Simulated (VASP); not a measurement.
TiZn, 2 atoms in the cell. The typed cell holds 2 atoms: a = 3.136 Å, b = 3.170 Å, c = 3.069 Å, α = 87.53°, β = 90.70°, γ = 90.58°. The cell comes from a database or a generator and needn't be the stable form of this composition. The cell isn't the ideal one: cell strained at random at fixed volume.

| Quantity | Value |
| --- | --- |
| Program | VASP 6.6.1 |
| Task | single point |
| Functional | PBE |
| Dispersion | D2 |
| Potentials or basis | VASP PAW PBE potentials, release 64 (Zn, Ti_sv) |
| Cutoff | 520 eV |
| k mesh | 9 × 9 × 9 |
| Occupations | gaussian, width 0.05 eV |
| Spin | no spin polarisation |
| Further INCAR settings | ALGO = Normal; EDIFF = 1e-08; NBANDS = 19 |

Potentials or basis: VASP PAW PBE potentials, release 64 (Zn, Ti_sv).

Run with:

```console
$ cat potpaw_PBE.64/Zn/POTCAR potpaw_PBE.64/Ti_sv/POTCAR > POTCAR
$ mpirun -np 1 vasp_std > vasp.out
```

Hardware: 1 thread of Intel(R) Xeon(R) Platinum 8488C (Sapphire Rapids), with other jobs on the host.

Task: How long does it take, and how much memory?

Result: It took 84 s on 1 thread of Intel(R) Xeon(R) Platinum 8488C (Sapphire Rapids), with other jobs on the host, peak memory 0.31 GiB. Counts: scf iterations 14, k points 365.
